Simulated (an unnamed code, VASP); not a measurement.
# LaSb in two plane-wave programs, part 2 of 2

One calculation is typed for both programs; each brings its own data sets and cutoff. How far apart do they land? The cell is taken from a series of VASP runs on this material, whose earlier steps may have relaxed, scaled or displaced it; both programs get it as it stands.

VASP 6.6.1 and the unnamed code.

So far. Step 2 (VASP: band structure, r2SCAN): The run ends at a pressure of 1.87 GPa.

### 5. VASP: band structure, LDA, spin-orbit coupling

Level of this step: LDA, spin-orbit coupling; plane waves and PAW (La, Sb) (VASP).

A single point gives forces, pressure and levels at one fixed geometry, so differences don't come from the geometry; what else differs is listed under the comparison.

File INCAR:

```
SYSTEM = LaSb
PREC = Accurate
ENCUT = 350
EDIFF = 1E-06
NELM = 100
ISMEAR = 0
SIGMA = 0.03
LREAL = .FALSE.
ALGO = Normal
GGA = CA
LNONCOLLINEAR = .TRUE.
MAGMOM = 0 0 0 0 0 0
NBANDS = 28
GGA_COMPAT = .FALSE.
LASPH = .TRUE.
LSORBIT = .TRUE.
LMAXMIX = 6
LORBIT = 11
LWAVE = .FALSE.
LCHARG = .FALSE.
KPAR = 4
```

File POSCAR:

```
LaSb
1.0
    0.0000000000      3.2450000000      3.2450000000
    3.2450000000      0.0000000000      3.2450000000
    3.2450000000      3.2450000000      0.0000000000
La Sb
1 1
Direct
    0.0000000000      0.0000000000      0.0000000000
    0.5000000000      0.5000000000      0.5000000000
```

File KPOINTS:

```
Automatic mesh
0
Gamma
6 6 6
0 0 0
```

File KPOINTS_OPT:

```
Line mode
10
Line-mode
Reciprocal
  0.00000000   0.00000000   0.00000000 GAMMA
  0.50000000   0.00000000   0.50000000 X

  0.50000000   0.00000000   0.50000000 X
  0.50000000   0.25000000   0.75000000 W

  0.50000000   0.25000000   0.75000000 W
  0.37500000   0.37500000   0.75000000 K

  0.37500000   0.37500000   0.75000000 K
  0.00000000   0.00000000   0.00000000 GAMMA

  0.00000000   0.00000000   0.00000000 GAMMA
  0.50000000   0.50000000   0.50000000 L

  0.50000000   0.50000000   0.50000000 L
  0.62500000   0.25000000   0.62500000 U

  0.62500000   0.25000000   0.62500000 U
  0.50000000   0.25000000   0.75000000 W

  0.50000000   0.25000000   0.75000000 W
  0.50000000   0.50000000   0.50000000 L

  0.50000000   0.50000000   0.50000000 L
  0.37500000   0.37500000   0.75000000 K

  0.62500000   0.25000000   0.62500000 U
  0.50000000   0.00000000   0.50000000 X
```

PAW data sets: La and Sb (LDA family, release 64).

Command:

```sh
> mpirun -np 4 vasp_ncl
```

Numbers of over 12 decimals in the logs are rounded to 6 here.

Log:

```text
[banner, memory and clock lines left out]
running    4 mpi-ranks, on    1 nodes
[...]
LDA part: xc-table for (Slater(with rela. corr.)+CA(PZ))
 , standard interpolation
 POSCAR, INCAR and KPOINTS ok, starting setup
[...]
entering main loop
       N       E                     dE             d eps       ncg     rms          rms(c)
DAV:   1     0.146353167955E+03    0.14635E+03   -0.40855E+03   896   0.999E+02
DAV:   2     0.953215177948E+01   -0.13682E+03   -0.13031E+03  1208   0.223E+02
DAV:   3    -0.119396217754E+02   -0.21472E+02   -0.20672E+02  1320   0.120E+02
DAV:   4    -0.132543949786E+02   -0.13148E+01   -0.12850E+01  1676   0.275E+01
[...]
DAV:  10    -0.132591337362E+02    0.43386E-04   -0.19633E-04  1664   0.138E-01    0.335E-02
DAV:  11    -0.132591409874E+02   -0.72512E-05   -0.52418E-05  1776   0.572E-02    0.154E-02
DAV:  12    -0.132591408933E+02    0.94135E-07   -0.56329E-06  1624   0.162E-02
   1 F= -.13259141E+02 E0= -.13258639E+02  d E =-.100403E-02  mag=     0.0000     0.0000    -0.0000
 Start KPOINTS_OPT (optional k-point list driver)
k-point batch [1-16\100]
       N       E                     dE             ncg
DAV:   1     0.121864054364E+04   -0.29533E+04      896
DAV:   2    -0.942328826990E+03   -0.21610E+04     1176
DAV:   3    -0.124020318188E+04   -0.29787E+03     1404
DAV:   4    -0.125935722036E+04   -0.19154E+02     1656
[...]
DAV:  11    -0.126187138981E+04   -0.12183E-04     1376
DAV:  12    -0.126187139179E+04   -0.19749E-05     1280
DAV:  13    -0.126187139197E+04   -0.18325E-06     1040
[...]
k-point batch [97-100\100]
       N       E                     dE             ncg
DAV:   1     0.500079429933E+04   -0.13935E+04      224
DAV:   2     0.448032562464E+04   -0.52047E+03      300
DAV:   3     0.441254450762E+04   -0.67781E+02      368
DAV:   4     0.440857624880E+04   -0.39683E+01      388
[...]
DAV:  10     0.440807202260E+04   -0.22150E-04      392
DAV:  11     0.440807202007E+04   -0.25372E-05      344
DAV:  12     0.440807201967E+04   -0.39540E-06      336
```

From OUTCAR (step 5):

```text
  Total       -0.9573714     -0.9573714     -0.9573714     -0.0000000     -0.0000000      0.0000000
  in kB      -22.4448619    -22.4448619    -22.4448619     -0.0000000     -0.0000000      0.0000000
  external PRESSURE =     -22.4448619 kB  Pullay stress =       0.0000000 kB

 POSITION                                       TOTAL-FORCE (eV/Angst)
 -----------------------------------------------------------------------------------
      0.00000      0.00000      0.00000        -0.000000     -0.000000      0.000000
      3.24500      3.24500      3.24500         0.000000      0.000000     -0.000000
 -----------------------------------------------------------------------------------
    total drift:                               -0.000000      0.000000      0.000000

  FREE ENERGIE OF THE ION-ELECTRON SYSTEM (eV)
  ---------------------------------------------------
  free  energy   TOTEN  =       -13.2591408933 eV

  energy  without entropy=      -13.2581368653  energy(sigma->0) =      -13.25863888

 magnetization (x)
# of ion       s       p       d       f       tot
--------------------------------------------------
    1       -0.000   0.000  -0.000   0.000  -0.000
    2       -0.000   0.000  -0.000   0.000  -0.000
--------------------------------------------------
tot         -0.000   0.000  -0.000   0.000  -0.000

 magnetization (y)
# of ion       s       p       d       f       tot
--------------------------------------------------
    1       -0.000   0.000   0.000   0.000   0.000
    2       -0.000   0.000   0.000   0.000  -0.000
--------------------------------------------------
tot         -0.000   0.000   0.000   0.000  -0.000

 magnetization (z)
# of ion       s       p       d       f       tot
--------------------------------------------------
    1       -0.000  -0.000   0.000   0.000  -0.000
    2       -0.000   0.000   0.000   0.000   0.000
--------------------------------------------------
tot         -0.000   0.000   0.000   0.000  -0.000

[... 1 part as in an earlier step ...]

[... 2 further parts left out ...]
[key lines of the parts left out:]
E-fermi :   6.5041
```

The run ends at a pressure of -2.24 GPa.

### 6. The unnamed code: band structure, LDA, spin-orbit coupling

The same cell, functional (in two slightly different forms), mesh and smearing now go to the unnamed code, which takes its cutoff from its data sets.

The cell is taken from a series of VASP runs on this material, whose earlier steps may have relaxed, scaled or displaced it; both programs get it as it stands.

File input.yaml:

```yaml
crystal:
  lattice:
    - [0.0, 3.245, 3.245]
    - [3.245, 0.0, 3.245]
    - [3.245, 3.245, 0.0]
  atoms:
    - { symbol: La, position: [0.0, 0.0, 0.0] }
    - { symbol: Sb, position: [0.5, 0.5, 0.5] }
hamiltonian:
  xc: lda
  pseudopotentials: { kind: paw_fr }
magnetization:
  noncollinear: true
  spin_orbit: true
kpoints:
  mp_grid: { grid: [6, 6, 6] }
  band_path:
    path:
      - [0.0, 0.0, 0.0]
      - [0.16667, 0.0, 0.16667]
      - [0.33333, 0.0, 0.33333]
      - [0.5, 0.0, 0.5]
      - [0.5, 0.08333, 0.58333]
      - [0.5, 0.19444, 0.69444]
      - [0.5, 0.25, 0.75]
      - [0.45833, 0.29167, 0.75]
      - [0.40278, 0.34722, 0.75]
      - [0.375, 0.375, 0.75]
      - [0.20833, 0.20833, 0.41667]
      - [0.08333, 0.08333, 0.16667]
      - [0.0, 0.0, 0.0]
      - [0.22222, 0.22222, 0.22222]
      - [0.38889, 0.38889, 0.38889]
      - [0.51389, 0.47222, 0.51389]
      - [0.55556, 0.38889, 0.55556]
      - [0.61111, 0.27778, 0.61111]
      - [0.61111, 0.25, 0.63889]
      - [0.56944, 0.25, 0.68056]
      - [0.51389, 0.25, 0.73611]
      - [0.5, 0.27778, 0.72222]
      - [0.5, 0.38889, 0.61111]
      - [0.5, 0.47222, 0.52778]
      - [0.48611, 0.48611, 0.52778]
      - [0.43056, 0.43056, 0.63889]
      - [0.38889, 0.38889, 0.72222]
      - [0.59722, 0.19444, 0.59722]
      - [0.55556, 0.11111, 0.55556]
      - [0.5, 0.0, 0.5]
    npoints: 1
scf:
  occupations: { method: gaussian, width: 0.03 }
  n_extra_bands: 14
output:
  forces: true
  stress: true
  eigenvalues: true
  write_density: true
  write_potential: true
  elf: true
  volumetric_format: npy
```

Command:

```sh
> dft run input.yaml --threads 2 --pin off --max-ram 4608MiB --backend cpu --events-out ev --progress --plain --runs-dir out
```

Log:

```text
[...]
non-collinear run that drives no moment, with spin-orbit: no starting moment large enough to seed its density (crystal.atoms[].spin), no starting occupations that ask for one, no magnetisation constraint and no magnetic field, so the semilocal B_xc is pinned to zero
Crystal: 2 atoms, lattice volume = 68.340 Å³
Basis set: ecut = 420 eV, 1363 PW (Γ)
[...]
k-point 1: bands = [... 22 lower, 8.7773, 8.7773, 8.9832, 8.9832, 10.6655, 10.6655, 10.8681, 10.8681, ... 10 higher]
  k-point 2: bands = [... 22 lower, 7.9099, 7.9099, 8.1555, 8.1555, 10.8780, 10.8780, 11.1876, 11.1876, ... 10 higher]
  k-point 15: bands = [... 22 lower, 7.9696, 7.9696, 8.2604, 8.2604, 10.4708, 10.4708, 11.2206, 11.2206, ... 10 higher]
[key lines of the parts left out:]
SCF converged after 8 iterations
Magnetization: |M| = 0.0000 μB,  M = (+0.0000, +0.0000, +0.0000) μB
Free energy (F): -12421.907924 eV
Fermi energy:    9.350593 eV
P = ⅓ Tr σ = -2.3183 GPa (-23.183 kbar)
```

Run time: 12 s. Hardware: 2 threads of Arm Neoverse V1, shared host; peak memory 0.56 GiB.

### 7. Comparison

What differs besides the data sets and the points named for the pairs above, as far as they apply: spin-orbit coupling enters by fully relativistic files in the unnamed code and inside the spheres in VASP; the two LDA forms differ slightly; the data sets hold 26 valence electrons in the unnamed code (fully relativistic PAW (standard-fr) files) and 16 in VASP; the cutoff is 420 eV in the unnamed code and 350 eV in VASP; VASP's log shows a relativistic correction to its local exchange, the unnamed code's none. Total energies have different zeros and are not compared.

Both answers:

```tsv
quantity	unnamed code	VASP	difference
pressure (GPa)	-2.32	-2.24	-0.07
```

Levels from 3 eV below to 2 eV above the Fermi level differ by 17 meV r.m.s. and 32 meV at most; each VASP level is matched to the nearest of the unnamed code, which flatters the figure a little. The unnamed code's pressure holds a Pulay correction of 0.02 GPa; VASP's holds none.

### 8. VASP: band structure, r2SCAN, spin-orbit coupling

With cell and atoms fixed, the geometry can't cause a difference; cores, projectors, grids and the points listed under the comparison can.

INCAR, as its differences from that of step 5:

```diff
@@ -9,3 +9,4 @@
 ALGO = Normal
-GGA = CA
+METAGGA = R2SCAN
+LASPH = .TRUE.
 LNONCOLLINEAR = .TRUE.
@@ -14,3 +15,2 @@
 GGA_COMPAT = .FALSE.
-LASPH = .TRUE.
 LSORBIT = .TRUE.
```

POSCAR is that of step 5.

KPOINTS is that of step 5.

KPOINTS_OPT is that of step 5.

The projector-augmented-wave data sets are La and Sb (PBE family, release 64).

Command:

```sh
> mpirun -np 4 vasp_ncl
```

Log:

```text
[banner, memory and clock lines left out]
running    4 mpi-ranks, on    1 nodes
[...]
[... a notice as in an earlier step ...]

 LDA part: xc-table for (None), standard interpolation
 POSCAR, INCAR and KPOINTS ok, starting setup
[...]
entering main loop
       N       E                     dE             d eps       ncg     rms          rms(c)
DAV:   1     0.105331721859E+03    0.10533E+03   -0.42250E+03   896   0.102E+03
DAV:   2    -0.380648353615E+02   -0.14340E+03   -0.13733E+03  1176   0.238E+02
DAV:   3    -0.610382891095E+02   -0.22973E+02   -0.22186E+02  1388   0.125E+02
DAV:   4    -0.623331159124E+02   -0.12948E+01   -0.12859E+01  1664   0.290E+01
[...]
DAV:  11    -0.588291213028E+02   -0.58351E-05   -0.79073E-04  1624   0.278E-01    0.614E-02
DAV:  12    -0.588291156469E+02    0.56559E-05   -0.73832E-05  1672   0.620E-02    0.313E-02
DAV:  13    -0.588291162557E+02   -0.60884E-06   -0.88042E-06  1704   0.222E-02
   1 F= -.58829116E+02 E0= -.58828962E+02  d E =-.307916E-03  mag=    -0.0000     0.0000     0.0000
 Start KPOINTS_OPT (optional k-point list driver)
k-point batch [1-16\100]
       N       E                     dE             ncg
DAV:   1     0.130358778243E+04   -0.28684E+04      896
DAV:   2    -0.102101862896E+04   -0.23246E+04     1188
DAV:   3    -0.133731485500E+04   -0.31630E+03     1420
DAV:   4    -0.135547002966E+04   -0.18155E+02     1636
[...]
DAV:  11    -0.135757900361E+04   -0.82606E-05     1320
DAV:  12    -0.135757900494E+04   -0.13285E-05     1264
DAV:  13    -0.135757900507E+04   -0.13381E-06     1032
[...]
k-point batch [97-100\100]
       N       E                     dE             ncg
DAV:   1     0.502041182751E+04   -0.13739E+04      224
DAV:   2     0.446151924238E+04   -0.55889E+03      300
DAV:   3     0.438861272002E+04   -0.72907E+02      360
DAV:   4     0.438454945761E+04   -0.40633E+01      388
[...]
DAV:  10     0.438408887080E+04   -0.13817E-04      388
DAV:  11     0.438408886935E+04   -0.14483E-05      360
DAV:  12     0.438408886925E+04   -0.95744E-07      272
```

Hardware: 4 MPI ranks of AMD EPYC 9R14 (Zen 4), shared host.

From OUTCAR (step 8):

```text
  Total        0.8069566      0.8069566      0.8069566      0.0000000      0.0000000     -0.0000000
  in kB       18.9184991     18.9184991     18.9184991      0.0000000      0.0000000     -0.0000000
  external PRESSURE =      18.9184991 kB  Pullay stress =       0.0000000 kB

 POSITION                                       TOTAL-FORCE (eV/Angst)
 -----------------------------------------------------------------------------------
      0.00000      0.00000      0.00000         0.000000      0.000000      0.000000
      3.24500      3.24500      3.24500        -0.000000      0.000000      0.000000
 -----------------------------------------------------------------------------------
    total drift:                               -0.000000      0.000000     -0.000000

  FREE ENERGIE OF THE ION-ELECTRON SYSTEM (eV)
  ---------------------------------------------------
  free  energy   TOTEN  =       -58.8291162557 eV

  energy  without entropy=      -58.8288083401  energy(sigma->0) =      -58.82896230

 magnetization (x)
# of ion       s       p       d       f       tot
--------------------------------------------------
    1        0.000   0.000   0.000  -0.000   0.000
    2       -0.000  -0.000  -0.000   0.000  -0.000
--------------------------------------------------
tot          0.000  -0.000  -0.000  -0.000  -0.000

 magnetization (y)
# of ion       s       p       d       f       tot
--------------------------------------------------
    1       -0.000   0.000   0.000   0.000  -0.000
    2        0.000  -0.000   0.000   0.000  -0.000
--------------------------------------------------
tot          0.000  -0.000   0.000   0.000  -0.000

 magnetization (z)
# of ion       s       p       d       f       tot
--------------------------------------------------
    1        0.000   0.000  -0.000  -0.000   0.000
    2       -0.000  -0.000  -0.000   0.000  -0.000
--------------------------------------------------
tot          0.000  -0.000  -0.000  -0.000  -0.000

[... 2 parts as in an earlier step ...]

[... 1 further part left out ...]
[key lines of the parts left out:]
E-fermi :   6.6593
```

The run ends at a pressure of 1.89 GPa.

### 9. The unnamed code: band structure, r2SCAN, spin-orbit coupling

The same cell, functional, mesh and smearing now go to the unnamed code, which takes its cutoff from its data sets.

The cell is taken from a series of VASP runs on this material, whose earlier steps may have relaxed, scaled or displaced it; both programs get it as it stands.

input.yaml, as its differences from that of step 6:

```diff
@@ -9,3 +9,3 @@
 hamiltonian:
-  xc: lda
+  xc: r2scan
   pseudopotentials: { kind: paw_fr }
@@ -56,5 +56 @@
   eigenvalues: true
-  write_density: true
-  write_potential: true
-  elf: true
-  volumetric_format: npy
```

Command:

```sh
> dft run input.yaml --threads 2 --pin off --max-ram 4608MiB --backend cpu --events-out ev --progress --plain --runs-dir out
```

Log:

```text
[...]
Crystal: 2 atoms, lattice volume = 68.340 Å³
Basis set: ecut = 500 eV, 1807 PW (Γ), exchange–correlation on 144×144×144 points (64 copies of the dense FFT grid, shifted against one another)
Bands: 40, of which v1, the nominal top of the filled ones, is band 26 counted from 1 (25 counted from 0)
[...]
k-point 1: bands = [... 22 lower, 8.9799, 8.9799, 9.1679, 9.1679, 11.2504, 11.2504, 11.4203, 11.4203, ... 10 higher]
  k-point 2: bands = [... 22 lower, 8.0474, 8.0474, 8.2830, 8.2830, 11.5429, 11.5429, 11.9043, 11.9043, ... 10 higher]
  k-point 15: bands = [... 22 lower, 8.1174, 8.1174, 8.4544, 8.4544, 10.9848, 10.9848, 11.9731, 11.9731, ... 10 higher]
[key lines of the parts left out:]
SCF converged after 8 iterations
Magnetization: |M| = 0.0000 μB,  M = (+0.0000, +0.0000, +0.0000) μB
Free energy (F): -12742.056777 eV
Fermi energy:    9.596468 eV
P = ⅓ Tr σ = 1.9635 GPa (19.635 kbar)
```

Elapsed: 23 s, on 2 threads; peak memory 0.82 GiB; 45 s of CPU time.

### 10. Differences

Compared:

```tsv
quantity	unnamed code	VASP	difference
pressure (GPa)	1.96	1.89	+0.07
```

Levels from 3 eV below to 2 eV above the Fermi level differ by 8 meV r.m.s. and 27 meV at most; each VASP level is matched to the nearest of the unnamed code, which flatters the figure a little. The unnamed code's pressure holds a Pulay correction of 0.02 GPa; VASP's holds none.

### 11. What came out

- r.m.s. difference of levels near the Fermi level (band structure, r2SCAN): 11 meV
- r.m.s. difference of levels near the Fermi level (band structure, LDA, spin-orbit coupling): 17 meV
- r.m.s. difference of levels near the Fermi level (band structure, r2SCAN, spin-orbit coupling): 7.6 meV

What this shows: The r.m.s. difference of levels near the Fermi level is 17 meV (band structure, LDA, spin-orbit coupling), within the 80 meV picked in this series as the mark of a large difference. How closely two codes agree says nothing of how well the functional describes the real material.

[Lines on the potential files, build, host, timing and source positions are cut from VASP's logs without a mark.]

[Logs are printed without paths, hosts, clocks, repeated set-up lines and the standing remarks that a program may print on its own settings, such as how far it seeks lower states.]

[Hosts, paths, dates, database ids (printed as entryN), source tags and the programs' standing remarks are cut or masked in the printed files.]
